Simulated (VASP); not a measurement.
# W9S16 (a cell with a defect) in VASP: notebook, part 2 of 2

VASP 6.6.1. Earlier steps stand in the parts before.

## 4. Relaxation of the atoms, PBE+D3(BJ) (with an interstitial atom)

File INCAR:

```
SYSTEM = W9S16
PREC = Accurate
ENCUT = 520
EDIFF = 1E-6
ISMEAR = 0
SIGMA = 0.01
LREAL = Auto
LASPH = .True.
NELM = 80
ALGO = Normal
ISIF = 2
LWAVE = .False.
LCHARG = .False.
GGA = PE
IVDW = 12
IBRION = 2
NSW = 65
EDIFFG = -0.025
NELECT = 220.0
LUSENCCL = .False.
```

File KPOINTS:

```
Automatic mesh
0
Gamma
  3 3 2
  0 0 0.5
```

File POSCAR:

```
W9S16
1.0
   -3.1540891670     -5.4630426888      0.0000000000
    6.3081783340      0.0000000000      0.0000000000
    0.0000000000      0.0000000000     12.1448340132
W S
9 16
Direct
    0.1668269802      0.8266251466      0.7354911515
    0.1665618159      0.3362885476      0.7355159869
    0.6556246703      0.8259859546      0.7343268730
    0.6670888491      0.3330997490      0.7408679916
    0.3455902817      0.1735580311      0.2641834105
    0.3340086968      0.6668136345      0.2576293262
    0.8344256767      0.1729638250      0.2630580548
    0.8346815930      0.6632933216      0.2629790576
   -0.0020027849     -0.0013123712      0.0000670509
    0.1743252139      0.8487311544      0.1315461548
    0.1717023237      0.3264781338      0.1295637569
    0.6736637917      0.8405040022      0.1307462822
    0.6712546190      0.3364824608      0.1293843077
    0.3354139645      0.1660225593      0.6091577596
    0.3282828447      0.6622492068      0.6046120775
    0.8289039120      0.1655031045      0.6084521056
    0.8296980369      0.6613828730      0.6081849404
    0.1722114350      0.8341685733      0.3900999348
    0.1716424200      0.3383839296      0.3902991035
    0.6657404858      0.8335088486      0.3893426662
    0.6729486105      0.3373326439      0.3939002320
    0.3271780275      0.1582629622      0.8659798114
    0.3299990778      0.6630621194      0.8691399074
    0.8331176914      0.1550949794      0.8678027513
    0.8295103667      0.6706486384      0.8647875455
```

On the command line:

```bash
cat potpaw_PBE.64/W_sv/POTCAR potpaw_PBE.64/S/POTCAR > POTCAR
mpirun -np 1 vasp_std > vasp.out
```

It took 25 min on 1 × NVIDIA H100 80GB with 1 thread of AMD EPYC 7R13 (Zen 3), shared host; peak memory 1.6 GiB.

It converged, with:

- Free energy: -224.3804 eV
- Energy gained by relaxing: 2.1 meV/atom
- Ionic steps: 15
- Largest force after relaxing: 0.018 eV/Å
- Dispersion energy per atom: -0.462 eV

Forces in eV/Å, atoms in the order of the input:
```
W   -0.004  0.013 -0.009
W   -0.002 -0.007  0.005
W    0.000  0.006  0.003
W    0.000 -0.002  0.007
W   -0.003 -0.007  0.012
W   -0.001  0.002 -0.009
W   -0.002 -0.006  0.002
W    0.001 -0.006  0.005
W    0.000 -0.002 -0.001
S    0.007 -0.005 -0.008
S   -0.002 -0.008 -0.016
S    0.001 -0.007 -0.005
S   -0.004  0.003 -0.013
S   -0.003 -0.004 -0.003
S    0.003  0.002  0.001
S    0.001 -0.003  0.004
S    0.014  0.004 -0.008
S   -0.002  0.002  0.007
S   -0.004  0.004  0.010
S   -0.003  0.003 -0.003
S   -0.006 -0.003 -0.002
S   -0.005  0.003 -0.001
S    0.001  0.008  0.006
S    0.007  0.007  0.004
S    0.008  0.003  0.012
```

Step by step:
| step | energy change (eV) | largest force (eV/Å) | pressure (GPa) |
| --- | --- | --- | --- |
| 1 | 0.0000 | 0.5303 | -8.28 |
| 2 | -0.0327 | 0.3247 | -7.93 |
| 3 | -0.0371 | 0.2426 | -8.03 |
| 4 | -0.0440 | 0.1516 | -7.77 |
| 5 | -0.0441 | 0.1447 | -7.77 |
| 6 | -0.0464 | 0.0667 | -7.76 |
| 7 | -0.0465 | 0.0836 | -7.76 |
| 8 | -0.0480 | 0.0454 | -7.81 |
| 9 | -0.0487 | 0.0831 | -7.87 |
| 10 | -0.0498 | 0.0538 | -7.86 |
| 11 | -0.0504 | 0.0587 | -7.84 |
| 12 | -0.0505 | 0.0488 | -7.85 |
| 13 | -0.0513 | 0.0308 | -7.80 |
| 14 | -0.0515 | 0.0368 | -7.75 |
| 15 | -0.0518 | 0.0182 | -7.76 |

Final structure:
```yaml
crystal:
  lattice:
    - [-3.15409, -5.46304, 0.00000]
    - [6.30818, 0.00000, 0.00000]
    - [0.00000, 0.00000, 12.14483]
  atoms:
    - { symbol: W, position: [0.16580, 0.82711, 0.73760] }
    - { symbol: W, position: [0.16525, 0.33474, 0.73775] }
    - { symbol: W, position: [0.65573, 0.82588, 0.73592] }
    - { symbol: W, position: [0.66555, 0.33112, 0.74180] }
    - { symbol: W, position: [0.34593, 0.17382, 0.26207] }
    - { symbol: W, position: [0.33569, 0.66799, 0.25643] }
    - { symbol: W, position: [0.83590, 0.17287, 0.26066] }
    - { symbol: W, position: [0.83613, 0.66514, 0.26036] }
    - { symbol: W, position: [0.00009, 0.99865, 0.99917] }
    - { symbol: S, position: [0.17273, 0.84383, 0.13060] }
    - { symbol: S, position: [0.17112, 0.32906, 0.13038] }
    - { symbol: S, position: [0.67362, 0.83841, 0.13059] }
    - { symbol: S, position: [0.67240, 0.33716, 0.12832] }
    - { symbol: S, position: [0.33411, 0.16548, 0.61064] }
    - { symbol: S, position: [0.32712, 0.66151, 0.60649] }
    - { symbol: S, position: [0.82878, 0.16493, 0.60981] }
    - { symbol: S, position: [0.82928, 0.66041, 0.60984] }
    - { symbol: S, position: [0.17267, 0.83475, 0.38823] }
    - { symbol: S, position: [0.17245, 0.33893, 0.38839] }
    - { symbol: S, position: [0.66726, 0.83434, 0.38761] }
    - { symbol: S, position: [0.67436, 0.33845, 0.39164] }
    - { symbol: S, position: [0.32756, 0.16171, 0.86773] }
    - { symbol: S, position: [0.32956, 0.66288, 0.86982] }
    - { symbol: S, position: [0.82910, 0.15566, 0.86761] }
    - { symbol: S, position: [0.83022, 0.67029, 0.86764] }
```

Levels at points of the mesh, in eV from the Fermi level:
| k point | band 108 | band 109 | band 110 | band 111 | band 112 | band 113 |
| --- | --- | --- | --- | --- | --- | --- |
| (0.00, 0.00, 0.25) | -0.33 | -0.04 | -0.03 | 0.03 | 0.60 | 0.67 |

Caveat: the k points lie up to 0.38 Å⁻¹ apart; the cell carries a net charge on a neutralising background, which shifts energy and pressure; the cell differs from its parent crystal (with an interstitial atom); the cell is charged against a uniform background, so pressure and absolute levels hang on convention; spin-orbit coupling is left out, which moves the levels of the heavy elements.

## 5. Relaxation of the atoms, PBE+D3(BJ) (with an interstitial atom)

File INCAR:

```
SYSTEM = W9S16
  PREC = Accurate
  ENCUT = 520
  EDIFF = 1E-6
  ISMEAR = 0
  SIGMA = 0.01
  LREAL = Auto
  LASPH = .TRUE.
  NELM = 80
  ALGO = Normal
  ISIF = 2
  LWAVE = .FALSE.
  LCHARG = .FALSE.
  GGA = PE
  IVDW = 12
  IBRION = 2
  NSW = 65
  EDIFFG = -0.025
  LUSENCCL = .FALSE.
```

KPOINTS is that of step 4.

File POSCAR:

```
W9S16
1.0
   -3.1540891670     -5.4630426888      0.0000000000
    6.3081783340      0.0000000000      0.0000000000
    0.0000000000      0.0000000000     12.1448340132
W S
9 16
Direct
    0.1666666667      0.8333333333      0.7500000000
    0.1666666667      0.3333333333      0.7500000000
    0.6666666667      0.8333333333      0.7500000000
    0.6666666667      0.3333333333      0.7500000000
    0.3333333333      0.1666666667      0.2500000000
    0.3333333333      0.6666666667      0.2500000000
    0.8333333333      0.1666666667      0.2500000000
    0.8333333333      0.6666666667      0.2500000000
   -0.0079721430     -0.0061211890      0.0027239672
    0.1830186761      0.8492314914      0.1177943787
    0.1775997021      0.3343997648      0.1126835511
    0.6590081932      0.8369846660      0.1134871770
    0.6666666667      0.3333333333      0.1203422033
    0.3333333333      0.1666666667      0.6203422033
    0.3333333333      0.6666666667      0.6203422033
    0.8333333333      0.1666666667      0.6203422033
    0.8333333333      0.6666666667      0.6203422033
    0.1666666667      0.8333333333      0.3796577967
    0.1666666667      0.3333333333      0.3796577967
    0.6666666667      0.8333333333      0.3796577967
    0.6666666667      0.3333333333      0.3796577967
    0.3398120564      0.1606470458      0.8804125675
    0.3333333333      0.6666666667      0.8796577967
    0.8382167175      0.1647277077      0.8854677033
    0.8218159225      0.6570880312      0.8731295550
```

Potentials or basis: VASP PAW PBE potentials, release 64 (W_sv, S).

On the command line:

```bash
cat potpaw_PBE.64/W_sv/POTCAR potpaw_PBE.64/S/POTCAR > POTCAR
mpirun -np 1 vasp_std > vasp.out
```

OUTCAR:

```text
SYSTEM = W9S16
   PREC = Accurate
   ENCUT = 520
   EDIFF = 1E-6
   ISMEAR = 0
   LREAL = Auto
   LASPH = .TRUE.
   NELM = 80
   ISIF = 2
   GGA = PE
   IVDW = 12
   IBRION = 2
   NSW = 65
   EDIFFG = -0.025
 IVDW          = 12

 ion  position               nearest neighbor table
   1  0.167  0.833  0.750-  22 2.39  25 2.41  23 2.41  15 2.41  17 2.41  14 2.41   3 3.15   4 3.15
                             3 3.15   4 3.15   2 3.15   2 3.15
   2  0.167  0.333  0.750-  14 2.41  16 2.41  15 2.41  23 2.41  24 2.43  22 2.47   3 3.15   4 3.15
                             4 3.15   3 3.15   1 3.15   1 3.15
   3  0.667  0.833  0.750-  25 2.35  17 2.41  23 2.41  15 2.41  16 2.41  24 2.45   1 3.15   2 3.15
                             1 3.15   2 3.15   4 3.15   4 3.15
   4  0.667  0.333  0.750-  25 2.32  22 2.39  16 2.41  14 2.41  17 2.41  24 2.48   1 3.15   2 3.15
                             2 3.15   1 3.15   3 3.15   3 3.15
[... 556 lines left out ...]
--------------------------------------- Ionic step       36  -------------------------------------------

 number of electron     222.0000003 magnetization

 Free energy of the ion-electron system (eV)
  ---------------------------------------------------
  ext. energy  EPLUGINS =         0.00000000
  ---------------------------------------------------
  free energy    TOTEN  =      -195.09135801 eV

  energy without entropy =     -195.09135798  energy(sigma->0) =     -195.09135799

 E-fermi :   9.1025     XC(G=0): -11.4022

 val. band max:        9.0699376858   @ k =   0.0000  -0.3333   0.2500
 cond. band min:       9.1351965171   @ k =   0.3333   0.3333   0.2500
 fundamental gap:      0.0652588313
 Fermi energy:         9.1024688729

 k-point     1 :       0.0000    0.0000    0.2500
  band No.  band energies     occupation
      1     -66.2688      2.00000
      2     -66.2277      2.00000
      3     -66.1561      2.00000
      4     -66.1436      2.00000
      5     -66.1425      2.00000
      6     -66.1188      2.00000
[... 1123 lines left out ...]
    122      10.2993      0.00000
    123      10.4615      0.00000
 [bands above 123 left out]

------------------------ aborting loop because EDIFF is reached ----------------------------------------

 Edisp (eV)  -11.55575

 E8    (eV) :    -4.9131
[... 48 lines left out ...]
  FREE ENERGIE OF THE ION-ELECTRON SYSTEM (eV)
  ---------------------------------------------------
  free  energy   TOTEN  =      -206.6471059096 eV

  energy  without entropy=     -206.6471058776  energy(sigma->0) =     -206.64710589

 reached required accuracy - stopping structural energy minimisation
```

OSZICAR:

```text
N       E                     dE             d eps       ncg     rms          rms(c)
DAV:   1     0.259207799061E+04    0.25921E+04   -0.11769E+05  2498   0.171E+03
[... 405 lines left out ...]
DAV:   1    -0.195089174968E+03    0.18711E-02   -0.17600E-01  2404   0.212E+00    0.228E-01
DAV:   2    -0.195091374112E+03   -0.21991E-02   -0.24758E-02  2523   0.483E-01    0.102E-01
DAV:   3    -0.195091374636E+03   -0.52461E-06   -0.59725E-04  2932   0.821E-02    0.641E-02
DAV:   4    -0.195091366910E+03    0.77261E-05   -0.12500E-04  2900   0.310E-02    0.442E-02
DAV:   5    -0.195091360845E+03    0.60655E-05   -0.78189E-05  3028   0.259E-02    0.299E-02
DAV:   6    -0.195091357475E+03    0.33702E-05   -0.21431E-05  2580   0.144E-02    0.158E-02
DAV:   7    -0.195091358010E+03   -0.53498E-06   -0.53489E-06  2524   0.973E-03
  36 F= -.20664711E+03 E0= -.20664711E+03  d E =-.358840E-03
```

CONTCAR:

```text
W9S16
    1.000000000000000
    -3.1540891670000000   -5.4630426887999999    0.0000000000000000
     6.3081783339999999    0.0000000000000000    0.0000000000000000
     0.0000000000000000    0.0000000000000000   12.1448340132000006
  W               S
     9    16
Direct
     0.1680477616424734    0.8298281099771804    0.7368317196757267
     0.1647616024418193    0.3355515705668453    0.7406250922914446
     0.6611073322077291    0.8325803825462988    0.7394614871801235
     0.6577797322272285    0.3242667942002377    0.7459073442092946
     0.3413915065007153    0.1779160794900624    0.2560558760882289
     0.3337277437938057    0.6488223116075529    0.2627915196381566
[... 17 lines left out ...]
     0.8359391183566738    0.1603858667505220    0.8742115143684580
     0.8398760868262123    0.6768261891093615    0.8692158460503198

  0.00000000E+00  0.00000000E+00  0.00000000E+00
  0.00000000E+00  0.00000000E+00  0.00000000E+00
  0.00000000E+00  0.00000000E+00  0.00000000E+00
  0.00000000E+00  0.00000000E+00  0.00000000E+00
  0.00000000E+00  0.00000000E+00  0.00000000E+00
  0.00000000E+00  0.00000000E+00  0.00000000E+00
[... 17 lines left out ...]
  0.00000000E+00  0.00000000E+00  0.00000000E+00
  0.00000000E+00  0.00000000E+00  0.00000000E+00
```

Wall time 81 min (1 × NVIDIA H100 80GB with 1 thread of AMD EPYC 7R13 (Zen 3), shared host); peak memory 1.6 GiB.

What came out:

* Free energy: -206.6471 eV
* Energy gained by relaxing: 39.5 meV/atom
* Ionic steps: 36
* Pressure after relaxing: 2.1 GPa
* Largest force after relaxing: 0.023 eV/Å
* Band gap on the k mesh: zero (bands 111 and 112 overlap by 0.09 eV)
* Dispersion energy per atom: -0.462 eV

Forces on the atoms (eV/Å):
```
W    0.007  0.004  0.009
W   -0.001 -0.002  0.011
W    0.006  0.000  0.002
W    0.000  0.015  0.011
W    0.001 -0.018  0.009
W   -0.002  0.004  0.005
W   -0.006 -0.008  0.007
W   -0.002 -0.013 -0.001
W   -0.007  0.010  0.009
S   -0.014 -0.016  0.002
S   -0.013 -0.013  0.000
S    0.005  0.001  0.004
S   -0.005 -0.006 -0.001
S    0.006 -0.001 -0.013
S    0.009  0.009 -0.008
S    0.012  0.001 -0.010
S   -0.006  0.014 -0.018
S    0.003  0.008  0.007
S   -0.001 -0.001  0.004
S   -0.003 -0.001 -0.007
S   -0.005  0.004 -0.007
S    0.009  0.006  0.002
S    0.000  0.004 -0.011
S    0.005 -0.008  0.007
S    0.000  0.006 -0.012
```

Step by step:
| step | energy change (eV) | largest force (eV/Å) | pressure (GPa) |
| --- | --- | --- | --- |
| 1 | 0.0000 | 1.5720 | 3.60 |
| 2 | -0.3543 | 0.7630 | 2.90 |
| 3 | -0.3605 | 0.6706 | 2.92 |
| 4 | -0.4557 | 0.3678 | 2.38 |
| 5 | -0.4639 | 0.4682 | 2.20 |
| 6 | -0.5127 | 0.3487 | 2.08 |
| 7 | -0.5191 | 0.5058 | 2.04 |
| 8 | -0.5625 | 0.4548 | 2.01 |
| 9 | -0.6257 | 0.5527 | 1.99 |
| 10 | -0.6644 | 0.5289 | 2.06 |
| 11 | -0.7227 | 0.6186 | 2.28 |
| 12 | -0.7888 | 0.4692 | 2.25 |
| 13 | -0.8552 | 0.5183 | 2.25 |
| 14 | -0.9088 | 0.3528 | 2.08 |
| 15 | -0.9197 | 0.3430 | 1.98 |
| 16 | -0.9403 | 0.1705 | 2.08 |
| 17 | -0.9423 | 0.2640 | 2.12 |
| 18 | -0.9532 | 0.1706 | 2.18 |
| 19 | -0.9578 | 0.1911 | 2.26 |
| 20 | -0.9661 | 0.1300 | 2.19 |
| 21 | -0.9687 | 0.1550 | 2.13 |
| 22 | -0.9750 | 0.0894 | 1.95 |
| 23 | -0.9756 | 0.1142 | 1.88 |
| 24 | -0.9795 | 0.1026 | 1.93 |
| 25 | -0.9796 | 0.1188 | 1.94 |
| 26 | -0.9830 | 0.0795 | 2.01 |
| 27 | -0.9834 | 0.0867 | 2.03 |
| 28 | -0.9852 | 0.0516 | 2.05 |
| 29 | -0.9852 | 0.0546 | 2.06 |
| 30 | -0.9863 | 0.0460 | 2.03 |
| 31 | -0.9864 | 0.0556 | 2.02 |
| 32 | -0.9872 | 0.0381 | 2.04 |
| 33 | -0.9872 | 0.0443 | 2.05 |
| 34 | -0.9877 | 0.0295 | 2.07 |
| 35 | -0.9877 | 0.0399 | 2.08 |
| 36 | -0.9881 | 0.0233 | 2.10 |

Final structure:
```yaml
crystal:
  lattice:
    - [-3.15409, -5.46304, 0.00000]
    - [6.30818, 0.00000, 0.00000]
    - [0.00000, 0.00000, 12.14483]
  atoms:
    - { symbol: W, position: [0.16805, 0.82983, 0.73683] }
    - { symbol: W, position: [0.16476, 0.33555, 0.74063] }
    - { symbol: W, position: [0.66111, 0.83258, 0.73946] }
    - { symbol: W, position: [0.65778, 0.32427, 0.74591] }
    - { symbol: W, position: [0.34139, 0.17792, 0.25606] }
    - { symbol: W, position: [0.33373, 0.64882, 0.26279] }
    - { symbol: W, position: [0.83862, 0.17948, 0.25524] }
    - { symbol: W, position: [0.84637, 0.68849, 0.25233] }
    - { symbol: W, position: [0.98545, 0.93051, 0.01899] }
    - { symbol: S, position: [0.19505, 0.83788, 0.13590] }
    - { symbol: S, position: [0.16783, 0.33970, 0.11660] }
    - { symbol: S, position: [0.65100, 0.84983, 0.12246] }
    - { symbol: S, position: [0.67358, 0.34727, 0.12349] }
    - { symbol: S, position: [0.33270, 0.16833, 0.61222] }
    - { symbol: S, position: [0.33225, 0.66363, 0.60848] }
    - { symbol: S, position: [0.82908, 0.16920, 0.61281] }
    - { symbol: S, position: [0.82527, 0.65727, 0.61351] }
    - { symbol: S, position: [0.17580, 0.83888, 0.38546] }
    - { symbol: S, position: [0.16261, 0.32391, 0.39032] }
    - { symbol: S, position: [0.67483, 0.84405, 0.38507] }
    - { symbol: S, position: [0.67580, 0.35107, 0.38290] }
    - { symbol: S, position: [0.31120, 0.15399, 0.87376] }
    - { symbol: S, position: [0.33143, 0.66729, 0.87105] }
    - { symbol: S, position: [0.83594, 0.16039, 0.87421] }
    - { symbol: S, position: [0.83988, 0.67683, 0.86922] }
```

Caveat: the k points lie up to 0.38 Å⁻¹ apart; the cell differs from its parent crystal (with an interstitial atom); spin-orbit coupling is left out, which moves the levels of the heavy elements.

The gap in the log of VASP goes by the Fermi energy; the results here count the filled bands.